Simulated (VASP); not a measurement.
# YSi2Ru2 (rvv) (I4/mmm) in VASP: further runs, part 2 of 2

VASP 6.6.1. Earlier steps stand in the parts before.

**3. Relaxation of cell and atoms, r2SCAN+rVV10**

This run uses another cell than the first one, of 16.47 Å³/atom, 1.004 times its volume.

The input, POSCAR:

```
YSi2Ru2
1.0
   -2.0778500000      2.0778500000      4.7685500000
    2.0778500000     -2.0778500000      4.7685500000
    2.0778500000      2.0778500000     -4.7685500000
Y Si Ru
1 2 2
Direct
    0.0000000000      0.0000000000      0.0000000000
    0.3750000000      0.3750000000      0.0000000000
    0.6250000000      0.6250000000      0.0000000000
    0.7500000000      0.2500000000      0.5000000000
    0.2500000000      0.7500000000      0.5000000000
```

The input, INCAR.step1:

```
PREC = Accurate
ENCUT = 600
ISMEAR = 0
SIGMA = 0.1
LREAL = F
LASPH = T
NELM = 100
GGA = PE
ALGO = Normal
EDIFF = 1E-4
LWAVE = T
LCHARG = F
```

The input, INCAR.step2:

```
PREC = Accurate
ENCUT = 600
EDIFF = 1E-6
ISMEAR = 0
SIGMA = 0.1
LREAL = F
LASPH = T
NELM = 100
ALGO = Normal
ISIF = 3
LWAVE = F
LCHARG = F
METAGGA = R2SCAN
LMIXTAU = T
LUSE_VDW = T
IVDW_NL = 2
BPARAM = 11.95
CPARAM = 0.0093
IBRION = 2
NSW = 100
EDIFFG = -0.05
ISTART = 1
```

The input, KPOINTS:

```
regular mesh
0
Gamma
  6 6 6
```

Potentials or basis: VASP PAW PBE potentials, release 64 (Y_sv, Si, Ru_pv).

On the command line:

```bash
cat potpaw_PBE.64/Y_sv/POTCAR potpaw_PBE.64/Si/POTCAR potpaw_PBE.64/Ru_pv/POTCAR > POTCAR
cp INCAR.step1 INCAR
mpirun -np 1 vasp_std > vasp.out
cp INCAR.step2 INCAR
mpirun -np 1 vasp_std > vasp.out
```

OUTCAR:

```text
PREC = Accurate
   ENCUT = 600
   EDIFF = 1E-6
   ISMEAR = 0
   LREAL = F
   LASPH = T
   NELM = 100
   ISIF = 3
   METAGGA = R2SCAN
   IVDW_NL = 2
   BPARAM = 11.95
   IBRION = 2
   NSW = 100
   EDIFFG = -0.05
   ISTART = 1

 ion  position               nearest neighbor table
   1  0.000  0.000  0.000-   4 3.16   5 3.16   4 3.16   5 3.16   4 3.16   5 3.16   4 3.16   5 3.16
                             3 3.17   3 3.17   2 3.17   2 3.17   3 3.17   2 3.17   3 3.17   2 3.17
   2  0.375  0.375  0.000-   3 2.38   4 2.40   5 2.40   5 2.40   4 2.40   1 3.17   1 3.17   1 3.17
                             1 3.17   1 3.58
   3  0.625  0.625  0.000-   2 2.38   4 2.40   5 2.40   4 2.40   5 2.40   1 3.17   1 3.17   1 3.17
                             1 3.17   1 3.58
   4  0.750  0.250  0.500-   2 2.40   3 2.40   2 2.40   3 2.40   5 2.94   5 2.94   5 2.94   5 2.94
                             1 3.16   1 3.16   1 3.16   1 3.16
   5  0.250  0.750  0.500-   2 2.40   3 2.40   2 2.40   3 2.40   4 2.94   4 2.94   4 2.94   4 2.94
[... 402 lines left out ...]

 val. band max:        8.5695352338   @ k =  -0.1667   0.1667   0.0000
 cond. band min:       8.6375793800   @ k =   0.3333   0.3333   0.0000
 fundamental gap:      0.0680441462
 Fermi energy:         8.5776100708

 k-point     1 :       0.0000    0.0000    0.0000
  band No.  band energies     occupation
      1     -35.3479      2.00000
      2     -35.0880      2.00000
      3     -35.0880      2.00000
      4     -34.8449      2.00000
      5     -34.8449      2.00000
      6     -34.8437      2.00000
[... 733 lines left out ...]
     27      11.4410      0.00000
     28      11.6549      0.00000

 [... further k-points ...]

------------------------ aborting loop because EDIFF is reached ----------------------------------------

  FORCE on cell =-STRESS in cart. coord.  units (eV):
  Direction    XX          YY          ZZ          XY          YZ          ZX
  --------------------------------------------------------------------------------------
  -------------------------------------------------------------------------------------
  Total        0.1687711      0.1687711     -0.0311903      0.0000000     -0.0000000      0.0000000
  in kB        3.2899798      3.2899798     -0.6080149      0.0000000     -0.0000000      0.0000000
  external PRESSURE =       1.9906482 kB  Pullay stress =       0.0000000 kB
[... 20 lines left out ...]
  FREE ENERGIE OF THE ION-ELECTRON SYSTEM (eV)
  ---------------------------------------------------
  free  energy   TOTEN  =       -92.7153573861 eV

  energy  without entropy=      -92.7099418442  energy(sigma->0) =      -92.71264962

 reached required accuracy - stopping structural energy minimisation
```

OUTCAR.step1:

```text
PREC = Accurate
   ENCUT = 600
   ISMEAR = 0
   LREAL = F
[... 983 lines left out ...]
      0.00000      0.00000      3.57641         0.000000      0.000000     -0.986245
      0.00000      0.00000      5.96069        -0.000000     -0.000000      0.986245
     -0.00000      2.07785      2.38428         0.000000      0.000000      0.000000
      2.07785     -0.00000      2.38428         0.000000      0.000000      0.000000
 -----------------------------------------------------------------------------------
    total drift:                                0.000000     -0.000000      0.000000

  FREE ENERGIE OF THE ION-ELECTRON SYSTEM (eV)
  ---------------------------------------------------
  free  energy   TOTEN  =       -40.2051994237 eV

  energy  without entropy=      -40.1973710541  energy(sigma->0) =      -40.20128524
```

It took 40 min on 1 thread of AMD EPYC 9R45 (Zen 5), shared host; peak memory 0.78 GiB.

Results:

```
Free energy                            : -92.7154 eV
Relaxed volume                         : 16.44 Å³/atom
Relaxed cell                           : a = 5.595 Å, b = 5.595 Å, c = 5.595 Å, α = 136.42°, β = 136.42°, γ = 63.34°
Space group after relaxing (to 0.05 Å) : I4/mmm (No. 139)
Energy gained by relaxing              : 16.6 meV/atom
Ionic steps                            : 6
Pressure after relaxing                : 0.2 GPa
Largest force after relaxing           : 0.043 eV/Å
```

Forces on the atoms (eV/Å):
```
Y    0.000  0.000  0.000
Si   0.000  0.000  0.043
Si   0.000  0.000 -0.043
Ru   0.000  0.000  0.000
Ru   0.000  0.000  0.000
```

The path:
```csv
step,energy change (eV),largest force (eV/Å),pressure (GPa),volume (Å³)
1,0.0000,1.2599,-2.20,82.35
2,-0.0300,0.2282,6.24,79.68
3,-0.0585,0.3757,2.50,80.77
4,-0.0808,0.0006,-0.89,82.74
5,-0.0817,0.0554,-0.37,82.40
6,-0.0830,0.0428,0.20,82.19
```

Final structure:
```xyz
5
Lattice="-2.0772 2.0772 4.7623 2.0772 -2.0772 4.7623 2.0772 2.0772 -4.7623" Properties=species:S:1:pos:R:3 pbc="T T T"
Y     2.0772    2.0772   -4.7623
Si    0.0000    0.0000    3.5019
Si    2.0772    2.0772    1.2604
Ru    0.0000    2.0772    2.3811
Ru    2.0772    0.0000    2.3811
```

Caveat: the PAW data sets were made with another functional, which shifts forces and pressure a little; the relaxation stopped at a loose force limit of 0.05 eV/Å, so its end isn't a converged minimum.
